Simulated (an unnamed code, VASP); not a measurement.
# InP in two plane-wave programs

Wanted: the spread between two codes on one cell, functional and k mesh. The cell is taken from a series of VASP runs on this material, whose earlier steps may have relaxed, scaled or displaced it; both programs get it as it stands.

Calculated with the unnamed code; plane waves, with VASP 6.6.1 beside it; zone-centre phonons at PBEsol with D3(BJ).

### 1. The structure

It takes space group F-43m (No. 216, cubic). Conventional cell: a = 5.825 Å, b = 5.825 Å, c = 5.825 Å, α = 90.00°, β = 90.00°, γ = 90.00°. In has 4 P at 2.52 Å nearest. Nearest to P lie 4 In at 2.52 Å. Farther neighbours are not listed.

### 2. VASP: zone-centre phonons, PBEsol with D3(BJ)

Second derivatives magnify differences that forces hide, and they need a tight electronic threshold.

Lines of VASP's logs that name or quote its potential files are left out.

Input file INCAR:

```
SYSTEM = InP
PREC = Accurate
ENCUT = 450
EDIFF = 1E-08
NELM = 100
ISMEAR = 0
SIGMA = 0.03
LREAL = .FALSE.
ALGO = Normal
GGA = PS
IVDW = 12
NBANDS = 15
LORBIT = 11
LWAVE = .FALSE.
LCHARG = .FALSE.
KPAR = 2
IBRION = 6
NFREE = 2
POTIM = 0.015
NSW = 1
ISIF = 2
```

Input file POSCAR:

```
InP
1.0
    0.0000000000      2.9124339539      2.9124339539
    2.9124339539      0.0000000000      2.9124339539
    2.9124339539      2.9124339539      0.0000000000
In P
1 1
Direct
    0.0000000000      0.0000000000      0.0000000000
    0.7500000000      0.7500000000      0.7500000000
```

Input file KPOINTS:

```
Automatic mesh
0
Gamma
6 6 6
0 0 0
```

The projector-augmented-wave data sets are In_d and P (PBE family, release 64).

On the command line:

```
> mpirun -np 2 vasp_std
```

Numbers of over 12 decimals in the logs are rounded to 6 here.

What it wrote:

```text
[banner, memory and clock lines left out]
running    2 mpi-ranks, on    1 nodes
 distrk:  each k-point on    1 cores,    2 groups
 distr:  one band on    1 cores,    1 groups

 POSCAR found type information on POSCAR InP
 POSCAR found :  2 types and       2 ions
|                                                                             |
|               ----> ADVICE to this user running VASP <----                  |
|                                                                             |
|     You enforced a specific xc type in the INCAR file but a different       |
|     [... a line on the potential file left out ...]
|     I HOPE YOU KNOW WHAT YOU ARE DOING!                                     |
|                                                                             |

 LDA part: xc-table for (Slater+PW92), standard interpolation
 POSCAR, INCAR and KPOINTS ok, starting setup
 FFT: planning ... GRIDC
 FFT: planning ... GRID_SOFT
 FFT: planning ... GRID
 WAVECAR not read
 entering main loop
       N       E                     dE             d eps       ncg     rms          rms(c)
DAV:   1     0.107928235290E+03    0.10793E+03   -0.77006E+03   487   0.119E+03
DAV:   2    -0.257772519926E+01   -0.11051E+03   -0.10688E+03   529   0.300E+02
DAV:   3    -0.937528166977E+01   -0.67976E+01   -0.67713E+01   627   0.763E+01
DAV:   4    -0.954775748704E+01   -0.17248E+00   -0.17244E+00   611   0.130E+01
DAV:   5    -0.955444372447E+01   -0.66862E-02   -0.66861E-02   698   0.213E+00    0.567E+00
DAV:   6    -0.917344481866E+01    0.38100E+00   -0.60090E-01   757   0.146E+01    0.332E+00
DAV:   7    -0.913636775285E+01    0.37077E-01   -0.15751E-01   696   0.380E+00    0.113E+00
DAV:   8    -0.913364315329E+01    0.27246E-02   -0.16058E-02   623   0.160E+00    0.357E-01
DAV:   9    -0.913383819855E+01   -0.19505E-03   -0.13148E-03   664   0.454E-01    0.164E-01
DAV:  10    -0.913389140812E+01   -0.53210E-04   -0.17487E-04   747   0.152E-01    0.109E-01
DAV:  11    -0.913391781551E+01   -0.26407E-04   -0.45621E-05   566   0.813E-02    0.420E-02
DAV:  12    -0.913391698223E+01    0.83328E-06   -0.63093E-06   634   0.319E-02    0.131E-02
DAV:  13    -0.913391699417E+01   -0.11934E-07   -0.66527E-07   571   0.485E-03    0.103E-02
DAV:  14    -0.913391704427E+01   -0.50097E-07   -0.10899E-07   627   0.380E-03    0.246E-03
DAV:  15    -0.913391705252E+01   -0.82573E-08   -0.13580E-08   430   0.122E-03
   1 F= -.97420175E+01 E0= -.97420175E+01  d E =-.692297E-16
[...]
2 F= -.97410718E+01 E0= -.97410718E+01  d E =-.185272E-12
[...]
3 F= -.97410717E+01 E0= -.97410717E+01  d E =-.187337E-12
[...]
4 F= -.97410691E+01 E0= -.97410691E+01  d E =-.187272E-12
 Finite differences progress:
  Degree of freedom:   2/  2
  Displacement:        1/  2
  Total:               3/  4
 bond charge predicted
       N       E                     dE             d eps       ncg     rms          rms(c)
DAV:   1    -0.913101600796E+01    0.19531E-02   -0.28428E-01  1387   0.234E+00    0.255E-01
DAV:   2    -0.913307151316E+01   -0.20555E-02   -0.23092E-02  1886   0.102E+00    0.750E-02
DAV:   3    -0.913298285460E+01    0.88659E-04   -0.39946E-04  1590   0.171E-01    0.353E-02
DAV:   4    -0.913296892117E+01    0.13933E-04   -0.90235E-05  1878   0.859E-02    0.122E-02
DAV:   5    -0.913296922948E+01   -0.30831E-06   -0.18761E-05  1688   0.309E-02    0.845E-03
DAV:   6    -0.913296921488E+01    0.14594E-07   -0.13802E-06  1812   0.110E-02    0.424E-03
DAV:   7    -0.913296916549E+01    0.49395E-07   -0.26101E-07  1737   0.476E-03    0.125E-03
DAV:   8    -0.913296916602E+01   -0.53296E-09   -0.59854E-08  1944   0.145E-03
   5 F= -.97410692E+01 E0= -.97410692E+01  d E =-.187542E-12
 Finite differences progress:
  Degree of freedom:   2/  2
  Displacement:        2/  2
  Total:               4/  4
```

From OUTCAR (step 2):

```text
ion  position               nearest neighbor table
   1  0.000  0.000  0.000-   2 2.52   2 2.52   2 2.52   2 2.52
   2  0.750  0.750  0.750-   1 2.52   1 2.52   1 2.52   1 2.52

  LATTYP: Found a face centered cubic cell.
 ALAT       =     5.8248679078

 Subroutine GETGRP returns: Found 24 space group operations
 (whereof 24 operations were pure point group operations)

The static configuration has the point symmetry T_d .

 Found     16 irreducible k-points:

   k-points           NKPTS =     16   k-points in BZ     NKDIM =     16   number of bands    NBANDS=     15

   dimension x,y,z NGX =    28 NGY =   28 NGZ =   28
   dimension x,y,z NGXF=    56 NGYF=   56 NGZF=   56

   ENCUT  =  450.0 eV  33.07 Ry    5.75 a.u.   7.12  7.12  7.12*2*pi/ulx,y,z

   NELECT =      18.0000    total number of electrons

 k-points in reciprocal lattice and weights: Automatic mesh
   0.00000000  0.00000000  0.00000000       0.005
   0.16666667  0.00000000  0.00000000       0.037
   0.33333333  0.00000000  0.00000000       0.037
   0.50000000  0.00000000  0.00000000       0.019
   0.16666667  0.16666667  0.00000000       0.028
   0.33333333  0.16666667  0.00000000       0.111
   0.50000000  0.16666667  0.00000000       0.111
  -0.33333333  0.16666667  0.00000000       0.111
  -0.16666667  0.16666667  0.00000000       0.056
[...]
-0.33333333  0.33333333  0.16666667       0.111
  -0.33333333  0.50000000  0.16666667       0.056

 Edisp (eV)   -0.60810

 average (electrostatic) potential at core
       1 -95.3136       2 -82.5463

 E-fermi :   5.4664

 k-point     1 :       0.0000    0.0000    0.0000
  band No.  band energies     occupation
    ...
      5      -8.7301      2.00000
      6      -6.3744      2.00000
      7       5.2768      2.00000
      8       5.3057      2.00000
      9       5.3328      2.00000
     10       6.0165      0.00000
     11       9.2971      0.00000
     12       9.3132      0.00000
     13       9.3310      0.00000
     14      13.7424      0.00000
    ...

 k-point     2 :       0.1667    0.0000    0.0000
  band No.  band energies     occupation
    ...
      5      -8.7295      2.00000
      6      -6.0488      2.00000
      7       3.0896      2.00000
      8       4.9579      2.00000
      9       4.9997      2.00000
     10       7.0797      0.00000
     11       9.7246      0.00000
     12       9.7578      0.00000
     13       9.7877      0.00000
     14      13.8761      0.00000
    ...

 k-point     3 :       0.3333    0.0000    0.0000
  band No.  band energies     occupation
    ...
      5      -8.7221      2.00000
      6      -5.2058      2.00000
      7       0.6396      2.00000
      8       4.4672      2.00000
      9       4.5157      2.00000
     10       6.8916      0.00000
     11      10.0621      0.00000
     12      10.1313      0.00000
     13      11.5230      0.00000
     14      14.0437      0.00000
    ...

 Edisp (eV)   -0.60810

  Total       0.00173     0.00450     0.00450     0.00000    -0.13379     0.00000
  in kB       0.05609     0.14580     0.14580     0.00000    -4.33832     0.00000
  external pressure =        0.12 kB  Pullay stress =        0.00 kB

  energy-cutoff  :      450.00
  volume of cell :       49.41
      direct lattice vectors                 reciprocal lattice vectors
     0.000000000  2.912433954  2.912433954    -0.171677713  0.171677713  0.171677713
     2.912433954  0.000000000  2.912433954     0.171677713 -0.171677713  0.171677713
     2.912433954  2.912433954  0.000000000     0.171677713  0.171677713 -0.171677713

 POSITION                                       TOTAL-FORCE (eV/Angst)
 -----------------------------------------------------------------------------------
      0.00000      0.00000      0.00000        -0.126424      0.000000      0.000000
      4.35365      4.36865      4.36865         0.126424      0.000000      0.000000
 -----------------------------------------------------------------------------------
    total drift:                               -0.000021     -0.000000      0.000000

  FREE ENERGIE OF THE ION-ELECTRON SYSTEM (eV)
  ---------------------------------------------------
  free  energy   TOTEN  =        -9.7410691732 eV

  energy  without entropy=       -9.7410691732  energy(sigma->0) =       -9.74106917

 Eigenvectors and eigenvalues of the dynamical matrix
 ----------------------------------------------------

   1 f  =    9.188252 THz    57.731492 2PiTHz  306.487106 cm-1    37.999541 meV
             X         Y         Z           dx          dy          dz
      0.000000  0.000000  0.000000     0.000000    0.460686    0.000000
      4.368651  4.368651  4.368651     0.000000   -0.887563    0.000000

   2 f  =    9.188252 THz    57.731492 2PiTHz  306.487106 cm-1    37.999541 meV
             X         Y         Z           dx          dy          dz
      0.000000  0.000000  0.000000    -0.460686    0.000000    0.000000
      4.368651  4.368651  4.368651     0.887563    0.000000    0.000000

   3 f  =    9.188252 THz    57.731492 2PiTHz  306.487106 cm-1    37.999541 meV
             X         Y         Z           dx          dy          dz
      0.000000  0.000000  0.000000     0.000000    0.000000   -0.460686
      4.368651  4.368651  4.368651     0.000000    0.000000    0.887563

   4 f/i=    0.002464 THz     0.015479 2PiTHz    0.082174 cm-1     0.010188 meV
             X         Y         Z           dx          dy          dz
      0.000000  0.000000  0.000000     0.887563    0.000000    0.000000
      4.368651  4.368651  4.368651     0.460686    0.000000    0.000000

   5 f/i=    0.002464 THz     0.015479 2PiTHz    0.082174 cm-1     0.010188 meV
             X         Y         Z           dx          dy          dz
      0.000000  0.000000  0.000000     0.000000   -0.887563    0.000000
      4.368651  4.368651  4.368651     0.000000   -0.460686    0.000000

   6 f/i=    0.002464 THz     0.015479 2PiTHz    0.082174 cm-1     0.010188 meV
             X         Y         Z           dx          dy          dz
      0.000000  0.000000  0.000000     0.000000    0.000000    0.887563
      4.368651  4.368651  4.368651     0.000000    0.000000    0.460686

 ELASTIC MODULI CONTR FROM IONIC RELAXATION (kBar)
 Direction    XX          YY          ZZ          XY          YZ          ZX
 --------------------------------------------------------------------------------
 XX          -0.0000     -0.0000     -0.0000      0.0000      0.0000     -0.0000
 YY          -0.0000     -0.0000     -0.0000      0.0000      0.0000     -0.0000
 ZZ          -0.0000     -0.0000     -0.0000      0.0000      0.0000     -0.0000
 XY           0.0000      0.0000      0.0000   -306.8001      0.0000      0.0000
 YZ           0.0000      0.0000      0.0000      0.0000   -306.8001      0.0000
 ZX          -0.0000     -0.0000     -0.0000      0.0000      0.0000   -306.8001
 --------------------------------------------------------------------------------

 total charge
# of ion       s       p       d       tot
------------------------------------------
    1        0.829   0.797   9.904  11.530
    2        1.025   1.492   0.000   2.517
--------------------------------------------------
tot          1.853   2.290   9.904  14.047

[... 3 further parts left out ...]
```

CONTCAR:

```
InP
   1.00000000000000
     0.0000000000000000    2.9124339538999999    2.9124339538999999
     2.9124339538999999    0.0000000000000000    2.9124339538999999
     2.9124339538999999    2.9124339538999999    0.0000000000000000
  In              P
     1     1
Direct
     0.0000000000000000    0.0000000000000000    0.0000000000000000
     0.7525751656925840    0.7474248343074162    0.7474248343074162
```

### 3. The unnamed code: zone-centre phonons, PBEsol with D3(BJ)

The unnamed code runs on its default PAW (the set named soft_2) files.

The same cell, functional, mesh and smearing now go to the unnamed code, which takes its cutoff from its data sets.

Input file input.yaml:

```yaml
crystal:
  lattice:
    - [0.0, 2.9124339539, 2.9124339539]
    - [2.9124339539, 0.0, 2.9124339539]
    - [2.9124339539, 2.9124339539, 0.0]
  atoms:
    - { symbol: In, position: [0.0, 0.0, 0.0] }
    - { symbol: P, position: [0.75, 0.75, 0.75] }
hamiltonian:
  xc: pbesol
  pseudopotentials: { kind: paw }
  dispersion: d3bj
kpoints:
  mp_grid: { grid: [6, 6, 6] }
scf:
  occupations: { method: gaussian, width: 0.03 }
phonons:
  method: dfpt
  qpoints: [[0, 0, 0]]
```

On the command line:

```
> dft run input.yaml --threads 4 --pin off --max-ram 9216MiB --backend cpu --events-out ev --progress --plain --runs-dir out
```

What it wrote:

```text
zone centre: on kpoints.mp_grid the ground state, and the responses unless they are solved on pairs of k-points, stand on 30 of the mesh's 216 k-points, reduced under 8 symmetry operations, with k and −k counted as one. Each operation leaves every solved displacement unchanged or reverses it
Engine: dft, aarch64-unknown-linux-gnu
Pseudopotentials: kind: paw
Pseudopotential: In, paw, valence charge 13, recommended cutoff 420 eV (normal), In.paw
Pseudopotential: P, paw, valence charge 5, recommended cutoff 420 eV (normal), P.paw
Functional definition: PBEsol
  exchange = pbesol_x
  correlation = pbesol_c
Crystal: 2 atoms, lattice volume = 49.408 Å³
Basis set: ecut = 420 eV, 941 PW (Γ), exchange–correlation on 60×60×60 points (8 copies of the dense FFT grid, shifted against one another)
Bands: 13, of which v1, the nominal top of the filled ones, is band 9 counted from 1 (8 counted from 0)
Symmetry: 24 space group operations
k-points: 30 of 216 (irreducible under 8 space group operations, time reversal used)
Non-local potential: In, projectors of the file, l = 0: 2, l = 1: 2, l = 2: 2, l = 3: 2
Non-local potential: P, projectors of the file, l = 0: 2, l = 1: 2, l = 2: 2
PAW form: soft (Blöchl's): semilocal exchange-correlation on the pseudo side does not see the compensation charge
PAW frozen core: In, regenerated for the run's functional, and the local potential with it (the file was generated under x = pbe(κ = 0.804, μ = 0.219515), c = pbe(β = 0.066725))
PAW frozen core: P, regenerated for the run's functional, and the local potential with it (the file was generated under x = pbe(κ = 0.804, μ = 0.219515), c = pbe(β = 0.066725))
PAW one-centre angular grid: In, 590 points (default); XC on 64 Gauss nodes
PAW one-centre angular grid: P, 110 points (default); XC on 64 Gauss nodes
Initial density: superposition of atomic densities (neutral atoms: chi_scale 0, normalization atom), corrected by the library's trained network
Initial wavefunctions: pseudopotential atomic-orbital guess
Functional: x = pbesol(κ = 0.804, μ = 0.123457), c = pbesol(β = 0.046)
SCF iter   1: F=—  HF=-6266.462351 eV  |F-HF|=—  |Δ(HF+E_count)|=         —  Δρ=5.11e-3  dr2=2.26e-2  ethr=1.77e-3  ⟨swp⟩=6.6  Hψ=2667  notcnv=0
preconditioner: auto → none  [insulator: Δε(μ)=0.673 eV  Ē_g=14.707 eV  σ=0.030 eV  W_gap=1.00  n_scr=14 (ndim 8)  ℏωp=22.4 eV  f_vac=0.017  D(μ)=0.00/eV (n_scr^D=0)  ε∞_Penn≈3.3]
SCF iter   2: F=—  HF=-6266.453823 eV  |F-HF|=—  |Δ(HF+E_count)|=   8.53e-3  Δρ=1.76e-3  dr2=1.35e-3  ethr=1.26e-4  ⟨swp⟩=3.2  Hψ=925  notcnv=0
SCF iter   3: F=—  HF=-6266.453466 eV  |F-HF|=—  |Δ(HF+E_count)|=   3.57e-4  Δρ=4.74e-4  dr2=1.30e-4  ethr=7.52e-6  ⟨swp⟩=2.0  Hψ=734  notcnv=0
SCF iter   4: F=—  HF=-6266.453475 eV  |F-HF|=—  |Δ(HF+E_count)|=   9.24e-6  Δρ=2.01e-4  dr2=1.42e-5  ethr=7.20e-7  ⟨swp⟩=2.2  Hψ=489  notcnv=0
SCF iter   5: F=—  HF=-6266.453487 eV  |F-HF|=—  |Δ(HF+E_count)|=   1.16e-5  Δρ=2.89e-5  dr2=4.11e-7  ethr=7.88e-8  ⟨swp⟩=2.4  Hψ=520  notcnv=0
SCF iter   6: F=—  HF=-6266.453483 eV  |F-HF|=—  |Δ(HF+E_count)|=   3.61e-6  Δρ=4.77e-6  dr2=7.81e-9  ethr=2.28e-9  ⟨swp⟩=2.9  Hψ=716  notcnv=0
SCF iter   7: F=—  HF=-6266.453483 eV  |F-HF|=—  |Δ(HF+E_count)|=   4.57e-9  Δρ=5.10e-7  dr2=1.20e-10  ethr=4.34e-11  ⟨swp⟩=2.3  Hψ=591  notcnv=0
SCF iter   8: F=—  HF=-6266.453483 eV  |F-HF|=—  |Δ(HF+E_count)|=  1.82e-12  Δρ=2.40e-7  dr2=2.53e-11  ethr=1.00e-12  ⟨swp⟩=8.3  Hψ=2307  notcnv=0
SCF iter   9: F=-6266.453483 eV  HF=-6266.453483 eV  |F-HF|=0.00e0  |Δ(HF+E_count)|=  1.00e-11  Δρ=1.08e-8  dr2=7.56e-14  ethr=1.00e-12  ⟨swp⟩=5.9  Hψ=1638  notcnv=0
SCF 1 converged in 9 iterations: F = -6266.453483 eV  dr2 = 7.56e-14
  greatest PAW one-centre occupation: 0.981 electrons in one spin orbital (limit 2), on the In atom at site 0 (counted from 0), in its partial waves of l = 2
DFPT response loops at Γ: preconditioner auto → none (the input reference at scf.mixing.eps_inf says where Resta's filter doesn't serve); β = 0.50; Broyden in place of MSR1
SCF converged after 9 iterations
Free energy (F): -6266.453483 eV
Harris-Foulkes:  -6266.453483 eV  (|F-HF|=0.00e0)
Internal energy: -6266.453483 eV  (E = F + TS)
E sigma→0 (E₀):  -6266.453483 eV
Fermi energy:    7.496365 eV
--- Per-component energies (eV) ---
  E_band       = -50.411437
  E_kinetic    = 314.332335
  E_local      = -1387.865502  (includes V_loc(G=0)·N_el)
  E_nonlocal   = 402.885911
  E_hartree    = 546.368961
  E_xc         = -274.464213
  E_vxc        = -160.629304  (∫ρ·V_xc dr)
  E_paw        = -4639.104295  (= ΣΔE_a)
  E_vpaw       = -311.872827  (= ΣTr[D̂ρ^β])
  E_aug_tail   = 0.000029  (compensation charges beyond the density's cutoff)
  E_ewald      = -1228.280431
  E_disp       = -0.608277  (pairwise vdW)
  E_core_change = 0.281999  (= ΣΔE_core)
  E_smearing   = -0.000000  (= −TS)
  E_closure    = 0.000000  (closes the sum)
  Σ components = -6266.453483   (vs F -6266.453483, Δ=0.00e0)
--- Band table (eV; the first three rows and the last of 30) ---
  k-point 0: bands = [... 5 lower, -4.5374, 7.1391, 7.1391, 7.1391, 7.8522, 11.1434, 11.1434, 11.1434]
  k-point 1: bands = [... 5 lower, -4.2117, 4.9083, 6.8190, 6.8190, 8.9224, 11.5683, 11.5974, 11.5974]
  k-point 2: bands = [... 5 lower, -3.3668, 2.4553, 6.3278, 6.3278, 8.7421, 11.9337, 11.9337, 13.3568]
  k-point 29: bands = [... 5 lower, -1.9732, 1.3545, 4.2105, 4.2242, 10.3027, 10.7214, 13.8939, 14.1489]
--- Phonons (Γ-DFPT): 2 representative perturbations + reference, on 30 of 216 k-points (Σ response iterations 6) ---
  k mesh reduced under 8 symmetry operations, with k and −k counted as one. Each operation leaves every solved displacement unchanged or reverses it
  ASR residual: 2.771e-5 → 0.000e0 eV/Å²; symmetrization residual: 5.598e-6 eV/Å²
  pairwise dispersion correction: d3bj (s6 = 1.0, s8 = 2.9491, a1 = 0.4466, a2_bohr = 6.1742), with the weights of each atom's references fixed at the reference crystal's, and the forces and stress that the weights' published response gives there kept as a pressure on the atom's counted neighbours (hamiltonian.dispersion)
  ASR residual per site (eV/Å²): 2.77e-5 1.82e-5
  Γ frequencies (cm⁻¹): 0.00 0.00 0.00 307.47 307.47 307.47
  non-analytic LO–TO correction: not included (Born effective charges unavailable; polar crystals: no LO–TO splitting at Γ)
--- Phonons (arbitrary-q DFPT): 1 explicit q-point ---
  q = [0, 0, 0] (of the zone-centre solve; hermiticity 1.32e-6, symmetrization 7.04e-14): -0.00 -0.00 0.00 307.47 307.47 307.47
  sum rule: each row above includes the acoustic sum rule's correction from the zone centre's row sums; it moved no ω² by more than (0.40 cm⁻¹)²
```

Elapsed: 4.2 s, on 4 threads of Arm Neoverse N1, shared host; peak memory 0.39 GiB; 13 s of CPU time.

### 4. Differences

Known differences besides the potentials themselves: the cutoff is 420 eV in the unnamed code and 450 eV in VASP; the unnamed code makes its cores anew for this functional, VASP keeps those of its PBE data sets; VASP leaves aspherical gradient terms in its spheres out (LASPH is not set), the unnamed code keeps them; the unnamed code takes the dispersion share of the force constants at frozen C6 weights, VASP differentiates the full forces; VASP uses finite displacements, the unnamed code perturbation theory. Total energies have different zeros and are not compared.

Compared:

```csv
quantity,unnamed code,VASP,difference
optical mode 1 to 3 (cm⁻¹),307.5,306.5,+0.32 %
```

Modes are paired by rising frequency and degeneracy, not by their patterns, so a pair may still set unlike modes beside each other.

### 5. Summary of results

| Quantity | Value |
| --- | --- |
| r.m.s. difference of the optical zone-centre modes, each program's sorted by frequency (zone-centre phonons, PBEsol with D3(BJ)) | 0.98 cm⁻¹ |

In words: The r.m.s. difference of the optical zone-centre modes, each program's sorted by frequency is 0.98 cm⁻¹ (zone-centre phonons, PBEsol with D3(BJ)). Such differences can come from data sets, numerical settings and the points named under the comparisons, not from the functional's error against experiment.

[Lines on the potential files, build, host, timing and source positions are cut from VASP's logs without a mark.]

[Logs are printed without paths, hosts, clocks, repeated set-up lines and the standing remarks that a program may print on its own settings, such as how far it seeks lower states.]

[Hosts, paths, dates, database ids (printed as entryN), source tags and the programs' standing remarks are cut or masked in the printed files.]
